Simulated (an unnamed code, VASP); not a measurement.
# Cu2O (Cuprite) in two plane-wave programs, part 2 of 2

One calculation is typed for both programs; each brings its own data sets. How far apart do they land? The cell is taken from a series of runs on this material, whose earlier steps may have relaxed, scaled, displaced or heated it; both programs get it as it stands.

VASP 6.6.1 and the unnamed code.

So far: The starting structure; VASP: zone-centre phonons, PBE with D3(BJ).

## Step 3: unnamed code: zone-centre phonons, PBE with D3(BJ)

Level of this step: the unnamed code beside VASP: Kohn-Sham DFT, plane waves, PBE with D3(BJ) (unnamed code).

The unnamed code runs on its default PAW (the set named soft_2) files.

The same cell, functional and mesh now go to the unnamed code, which takes its cutoff from its data sets.

Input file input.yaml:

```yaml
crystal:
  lattice:
    - [4.2513364333, 0.0, 0.0]
    - [0.0, 4.2513364333, 0.0]
    - [0.0, 0.0, 4.2513364333]
  atoms:
    - { symbol: Cu, position: [0.25, 0.25, 0.25] }
    - { symbol: Cu, position: [0.25, 0.75, 0.75] }
    - { symbol: Cu, position: [0.75, 0.75, 0.25] }
    - { symbol: Cu, position: [0.75, 0.25, 0.75] }
    - { symbol: O, position: [0.0, 0.0, 0.0] }
    - { symbol: O, position: [0.5, 0.5, 0.5] }
kpoints:
  mp_grid: { grid: [8, 8, 8] }
hamiltonian:
  xc: pbe
  dispersion: d3bj
scf:
  occupations: { method: fixed }
output:
  eigenvalues: true
phonons:
  method: dfpt
  dielectric: true
  rigid_motions: translations
```

Launch:

```
dft run input.yaml --threads 4 --pin off --max-ram 16384MiB --backend cpu --events-out ev --progress --plain --runs-dir out
```

Numbers of over 12 decimals in the logs are rounded to 6 here.

What it wrote:

```text
Engine: dft, aarch64-unknown-linux-gnu
Pseudopotentials: kind: paw
Pseudopotential: Cu, paw, valence charge 19, recommended cutoff 420 eV (normal), Cu.paw
Pseudopotential: O, paw, valence charge 6, recommended cutoff 420 eV (normal), O.paw
Functional definition: PBE
  parameter kappa = 0.804
  parameter beta = 0.066725
  exchange = pbe_x(kappa = kappa, mu = beta*pi^2/3)
  correlation = pbe_c(beta = beta)
Crystal: 6 atoms, lattice volume = 76.838 Å³
Basis set: ecut = 420 eV, 1503 PW (Γ), exchange–correlation on 60×60×60 points (8 copies of the dense FFT grid, shifted against one another)
Bands: 53, of which v1, the nominal top of the filled ones, is band 44 counted from 1 (43 counted from 0)
Symmetry: 48 space group operations
k-points: 150 of 512 (irreducible under 2 space group operations, time reversal used)
Non-local potential: Cu, projectors of the file, l = 0: 3, l = 1: 2, l = 2: 3, l = 3: 1
Non-local potential: O, projectors of the file, l = 0: 2, l = 1: 2, l = 2: 1
PAW form: soft (Blöchl's): semilocal exchange-correlation on the pseudo side does not see the compensation charge
PAW one-centre angular grid: Cu, 590 points (default); XC on 64 Gauss nodes
PAW one-centre angular grid: O, 110 points (default); XC on 64 Gauss nodes
Initial density: superposition of atomic densities (neutral atoms: chi_scale 0, normalization atom), corrected by the library's trained network
Initial wavefunctions: pseudopotential atomic-orbital guess
Functional: x = pbe(κ = 0.804, μ = 0.219515), c = pbe(β = 0.066725)
SCF iter   1: F=—  HF=-27634.823483 eV  |F-HF|=—  |Δ(HF+E_count)|=         —  Δρ=1.59e-3  dr2=1.12e-3  ethr=1.77e-3  ⟨swp⟩=4.8  Hψ=25672  notcnv=0  defer=992
preconditioner: auto → Resta (q_TF=auto, 2.791 Å⁻¹)  ε∞=10.9  [insulator: Δε(μ)=0.550 eV  Ē_g=10.061 eV  n_scr=26 (ndim 8)  ℏωp=31.7 eV  f_vac=0.021  ε∞_Penn≈10.9]
SCF iter   2: F=—  HF=-27634.823937 eV  |F-HF|=—  |Δ(HF+E_count)|=   4.53e-4  Δρ=6.62e-4  dr2=2.30e-4  ethr=1.28e-6  ⟨swp⟩=3.0  Hψ=15230  notcnv=0  defer=1035
SCF iter   3: F=—  HF=-27634.824131 eV  |F-HF|=—  |Δ(HF+E_count)|=   1.95e-4  Δρ=7.96e-4  dr2=2.95e-4  ethr=2.61e-7  ⟨swp⟩=2.1  Hψ=13884  notcnv=0  defer=1030
SCF iter   4: F=—  HF=-27634.824136 eV  |F-HF|=—  |Δ(HF+E_count)|=   4.52e-6  Δρ=1.66e-4  dr2=1.70e-5  ethr=2.61e-7  ⟨swp⟩=2.0  Hψ=10637  notcnv=0  defer=581
SCF iter   5: F=—  HF=-27634.824129 eV  |F-HF|=—  |Δ(HF+E_count)|=   6.56e-6  Δρ=9.17e-5  dr2=4.85e-6  ethr=1.94e-8  ⟨swp⟩=2.0  Hψ=11698  notcnv=0  defer=452
SCF iter   6: F=—  HF=-27634.824133 eV  |F-HF|=—  |Δ(HF+E_count)|=   3.73e-6  Δρ=3.29e-5  dr2=5.55e-7  ethr=5.52e-9  ⟨swp⟩=2.1  Hψ=11340  notcnv=0  defer=452
SCF iter   7: F=—  HF=-27634.824133 eV  |F-HF|=—  |Δ(HF+E_count)|=   7.86e-8  Δρ=1.72e-5  dr2=1.14e-7  ethr=6.31e-10  ⟨swp⟩=2.0  Hψ=11698  notcnv=0  defer=452
SCF iter   8: F=—  HF=-27634.824133 eV  |F-HF|=—  |Δ(HF+E_count)|=   2.86e-8  Δρ=6.26e-6  dr2=1.61e-8  ethr=1.29e-10  ⟨swp⟩=2.8  Hψ=12348  notcnv=0  defer=452
SCF iter   9: F=—  HF=-27634.824133 eV  |F-HF|=—  |Δ(HF+E_count)|=   3.57e-9  Δρ=1.43e-6  dr2=1.04e-9  ethr=1.83e-11  ⟨swp⟩=2.0  Hψ=11344  notcnv=0  defer=452
SCF iter  10: F=-27634.824133 eV  HF=-27634.824133 eV  |F-HF|=2.18e-11  |Δ(HF+E_count)|=  2.55e-10  Δρ=2.88e-7  dr2=6.07e-11  ethr=1.00e-12  ⟨swp⟩=10.0  Hψ=45143  notcnv=0
SCF 1 converged in 10 iterations: F = -27634.824133 eV  dr2 = 6.07e-11
  greatest PAW one-centre occupation: 1.000 electrons in one spin orbital (limit 2), on the Cu atom at site 2 (counted from 0), in its partial waves of l = 0
DFPT response loops at Γ: preconditioner auto → Resta (q_TF=auto, 2.791 Å⁻¹)  ε∞=10.5 (no band partly filled); β = 1.00, the filter's whole step (`scf.mixing.beta` (0.50) is not read by the response loops at its default; to damp them type it under 1.00, their step now; it binds the ground state too); Broyden in place of MSR1
── the response to a field inside a basis, on 10×10×10 k-points: an SCF that follows is theirs, and a resumed run solves both again ──
Bands: 45, of which v1, the nominal top of the filled ones, is band 44 counted from 1 (43 counted from 0)
k-points: 35
Initial density: handed on by an earlier stage of this run
Initial wavefunctions: pseudopotential atomic-orbital guess (no wavefunctions were taken with the density)
Eigensolver: Dense (35 Hₖ)
SCF iter   1: F=—  HF=-27634.729990 eV  |F-HF|=—  |Δ(HF+E_count)|=         —  Δρ=3.85e-4  dr2=3.11e-5  ethr=1.00e-1
preconditioner: auto → Resta (q_TF=auto, 2.791 Å⁻¹)  ε∞=28.6  [insulator: Δε(μ)=0.576 eV  Ē_g=6.036 eV  n_scr=26 (ndim 8)  ℏωp=31.7 eV  f_vac=0.020  ε∞_Penn≈28.6]
SCF iter   2: F=—  HF=-27634.730006 eV  |F-HF|=—  |Δ(HF+E_count)|=   1.52e-5  Δρ=3.61e-4  dr2=5.45e-5  ethr=3.53e-8
SCF iter   3: F=—  HF=-27634.730010 eV  |F-HF|=—  |Δ(HF+E_count)|=   4.93e-6  Δρ=1.76e-4  dr2=9.65e-6  ethr=3.53e-8
SCF iter   4: F=—  HF=-27634.730005 eV  |F-HF|=—  |Δ(HF+E_count)|=   5.02e-6  Δρ=3.71e-5  dr2=5.12e-7  ethr=1.10e-8
SCF iter   5: F=—  HF=-27634.730006 eV  |F-HF|=—  |Δ(HF+E_count)|=   2.90e-7  Δρ=2.72e-5  dr2=3.88e-7  ethr=5.82e-10
SCF iter   6: F=-27634.730006 eV  HF=-27634.730006 eV  |F-HF|=1.21e-8  |Δ(HF+E_count)|=   1.56e-7  Δρ=9.46e-6  dr2=5.97e-8  ethr=4.41e-10
SCF 1 converged in 6 iterations: F = -27634.730006 eV  dr2 = 5.97e-8
  greatest PAW one-centre occupation: 1.000 electrons in one spin orbital (limit 2), on the Cu atom at site 3 (counted from 0), in its partial waves of l = 0
DFPT response loops at Γ: preconditioner auto → Resta (q_TF=auto, 2.791 Å⁻¹)  ε∞=10.2 (no band partly filled); β = 1.00, the filter's whole step (`scf.mixing.beta` (0.50) is not read by the response loops at its default; to damp them type it under 1.00, their step now; it binds the ground state too); Broyden in place of MSR1
WARN: field response: ε∞ stands inside a basis, on 10×10×10 points; the force constants stand on the 8×8×8 k-mesh, whose period is 9.57 times the interband length at k = (0.0000, 0.0000, 0.0000), direct gap 0.548 eV, under 14: take them and everything formed from them as unconverged, and compare with a denser kpoints.mp_grid
SCF converged after 10 iterations
Free energy (F): -27634.824133 eV
Harris-Foulkes:  -27634.824133 eV  (|F-HF|=2.18e-11)
Internal energy: -27634.824133 eV  (E = F + TS)
E sigma→0 (E₀):  -27634.824133 eV
Fermi energy:    11.104942 eV
--- Per-component energies (eV) ---
  E_band       = -1823.256781
  E_kinetic    = 1545.323854
  E_local      = -19696.729074  (includes V_loc(G=0)·N_el)
  E_nonlocal   = 1675.645863
  E_hartree    = 8597.933512
  E_xc         = -498.972806
  E_vxc        = -641.452147  (∫ρ·V_xc dr)
  E_paw        = -6980.944677  (= ΣΔE_a)
  E_vpaw       = -1901.917289  (= ΣTr[D̂ρ^β])
  E_aug_tail   = 0.006023  (compensation charges beyond the density's cutoff)
  E_ewald      = -12275.223285
  E_disp       = -1.863543  (pairwise vdW)
  E_smearing   = -0.000000  (= −TS)
  E_closure    = -0.000000  (closes the sum)
  Σ components = -27634.824133   (vs F -27634.824133, Δ=0.00e0)
--- Band table (eV; the first three rows and the last of 150) ---
  k-point 0: bands = [... 40 lower, 9.5361, 11.1049, 11.1049, 11.1049, 11.6526, 12.2973, 12.2973, 19.0541, ... 5 higher]
  k-point 1: bands = [... 40 lower, 9.5205, 10.5048, 11.0658, 11.0658, 11.7889, 12.5538, 12.9389, 18.7222, ... 5 higher]
  k-point 2: bands = [... 40 lower, 9.5396, 9.7213, 10.9540, 10.9540, 12.1781, 13.2230, 13.6876, 18.0838, ... 5 higher]
  k-point 149: bands = [... 40 lower, 10.1135, 10.5314, 10.5314, 10.5314, 13.5198, 13.5198, 13.5198, 15.9998, ... 5 higher]
--- Phonons (Γ-DFPT): 2 representative perturbations + reference, on 150 of 512 k-points (Σ response iterations 8) ---
  k mesh reduced under 2 symmetry operations, with k and −k counted as one. Each operation leaves every solved perturbation unchanged. A smaller set is not considered because the run solves the response to a homogeneous field
  ASR residual: 9.345e-5 → 0.000e0 eV/Å²; symmetrization residual: 1.140e-6 eV/Å²
  pairwise dispersion correction: d3bj (s6 = 1.0, s8 = 0.7875, a1 = 0.4289, a2_bohr = 4.4407), with the weights of each atom's references fixed at the reference crystal's, and the forces and stress that the weights' published response gives there kept as a pressure on the atom's counted neighbours (hamiltonian.dispersion)
  ASR residual per site (eV/Å²): 7.89e-5 7.89e-5 7.89e-5 7.89e-5 9.34e-5 9.34e-5
  Γ frequencies (cm⁻¹): 0.00 0.00 0.00 67.66 67.66 67.66 89.67 89.67 142.78 142.78 142.78 356.72 523.28 523.28 523.28 642.43 642.43 642.43
  ε∞ (high-frequency dielectric tensor):
        9.238077     0.000000     0.000000
        0.000000     9.238077     0.000000
        0.000000     0.000000     9.238077
  ε⁰ (static dielectric tensor: ions relaxed, cell fixed):
       10.128122    -0.000000     0.000000
       -0.000000    10.128122     0.000000
        0.000000     0.000000    10.128122
  ε⁰ − ε∞ (ionic part):
        0.890045    -0.000000     0.000000
       -0.000000     0.890045     0.000000
        0.000000     0.000000     0.890045
  softest optical mode at Γ: 67.66 cm⁻¹; the repairs (sum rule, projections) moved no ω² at Γ by more than (1.39 cm⁻¹)²
  Born effective charges Z* (e; rows j = field, columns β = displacement):
    site 0:
         0.82479    0.41056    0.41056
         0.41056    0.82479    0.41056
         0.41056    0.41056    0.82479
    site 1:
         0.82479   -0.41056   -0.41056
        -0.41056    0.82479    0.41056
        -0.41056    0.41056    0.82479
    site 2:
         0.82479    0.41056   -0.41056
         0.41056    0.82479   -0.41056
        -0.41056   -0.41056    0.82479
    site 3:
         0.82479   -0.41056    0.41056
        -0.41056    0.82479   -0.41056
         0.41056   -0.41056    0.82479
    site 4:
        -1.64958   -0.00000    0.00000
         0.00000   -1.64958    0.00000
         0.00000    0.00000   -1.64958
    site 5:
[...]
Z* charge neutrality: 3.287e-3 e pre-enforcement
  solved inside a basis spanned on kpoints, on 10×10×10 k-points transformed towards the longest dipole: ε∞ is read to err by 3.0e-2, Z* by 2.1e-2 e (field_mesh: kpoints solves on kpoints); Z* is corrected for what the basis lacks
  optical modes at Γ without the LO–TO term, one row a degenerate level:
      ω (cm⁻¹)  modes    IR ((D/Å)²/amu)
[...]
optical modes at Γ + LO–TO along q̂ = [1.0000, 0.0000, 0.0000]:
      ω (cm⁻¹)  modes    IR ((D/Å)²/amu)
[...]
optical modes at Γ + LO–TO along q̂ = [0.0000, 1.0000, 0.0000]:
      ω (cm⁻¹)  modes    IR ((D/Å)²/amu)
[...]
optical modes at Γ + LO–TO along q̂ = [0.0000, 0.0000, 1.0000]:
      ω (cm⁻¹)  modes    IR ((D/Å)²/amu)
         67.66      3             0.0000
         89.67      2             0.0000
        142.78      2             0.4062
        144.76      1             0.1774
        356.72      1             0.0000
        523.28      3             0.0000
        642.43      2            18.2444
        663.45      1             9.1479
```

It took 1.7 min on 4 threads of Arm Neoverse V2, shared host; peak memory 2.5 GiB.

Reading the cycles: dr2 is the Hartree energy of the density residual (eV), the measure of convergence; HF is the Harris–Foulkes estimate of the energy, which meets the free energy F at convergence.

## Step 4: Differences

Known differences besides the potentials themselves: fixed occupations in the unnamed code, narrow Gaussian smearing in VASP; the data sets hold 88 valence electrons in the unnamed code (on its default PAW (the set named soft_2) files) and 56 in VASP; the cutoff is 420 eV in the unnamed code and 600 eV in VASP; the unnamed code takes the dispersion share of the force constants at frozen C6 weights, VASP differentiates the full forces; VASP uses finite displacements, the unnamed code perturbation theory. Total energies have different zeros and are not compared.

Both answers:

```
                    quantity  unnamed  VASP  difference
  optical mode 1 to 3 (cm⁻¹)    67.7   64.2     +5.42 %
  optical mode 4 to 5 (cm⁻¹)    89.7   87.5     +2.54 %
  optical mode 6 to 8 (cm⁻¹)   142.8  139.9     +2.09 %
       optical mode 9 (cm⁻¹)   356.7  362.4     -1.57 %
optical mode 10 to 12 (cm⁻¹)   523.3  530.3     -1.33 %
optical mode 13 to 15 (cm⁻¹)   642.4  651.3     -1.37 %
```

Modes are paired by rising frequency, not by their patterns, so a pair may set unlike modes beside each other; they are those without the splitting of longitudinal modes.

## Step 5: Results

```yaml
r_m_s_difference_of_the_optical_zone_centre_modes_each_program_s_sorted_by_frequency_zone_centre_phonons_pbe_with_d3_bj: 5.7 cm⁻¹
difference_in_optical_mode_1_to_3_zone_centre_phonons_pbe_with_d3_bj: +5.4 %
```

**Reading.** The r.m.s. difference of the optical zone-centre modes, each program's sorted by frequency is 5.7 cm⁻¹ (zone-centre phonons, PBE with D3(BJ)). The data sets hold unlike numbers of valence electrons (88 in the unnamed code and 56 in VASP), so part of the differences may come from the potentials. Among the rows given in per cent, the largest difference of the zone-centre phonons, PBE with D3(BJ) pair is in optical mode 1 to 3, +5.4 %. Such differences can come from data sets, numerical settings and the points named under the comparisons, not from the functional's error against experiment.

[Lines on the potential files, build, host, timing and source positions are cut from VASP's logs without a mark.]

[Logs are printed without paths, hosts, clocks, repeated set-up lines and the standing remarks that a program may print on its own settings, such as how far it seeks lower states.]

[Hosts, paths, dates, database ids (printed as entryN), source tags and the programs' standing remarks are cut or masked in the printed files.]

[VASP runs that did not converge can be left out without a line of their own.]
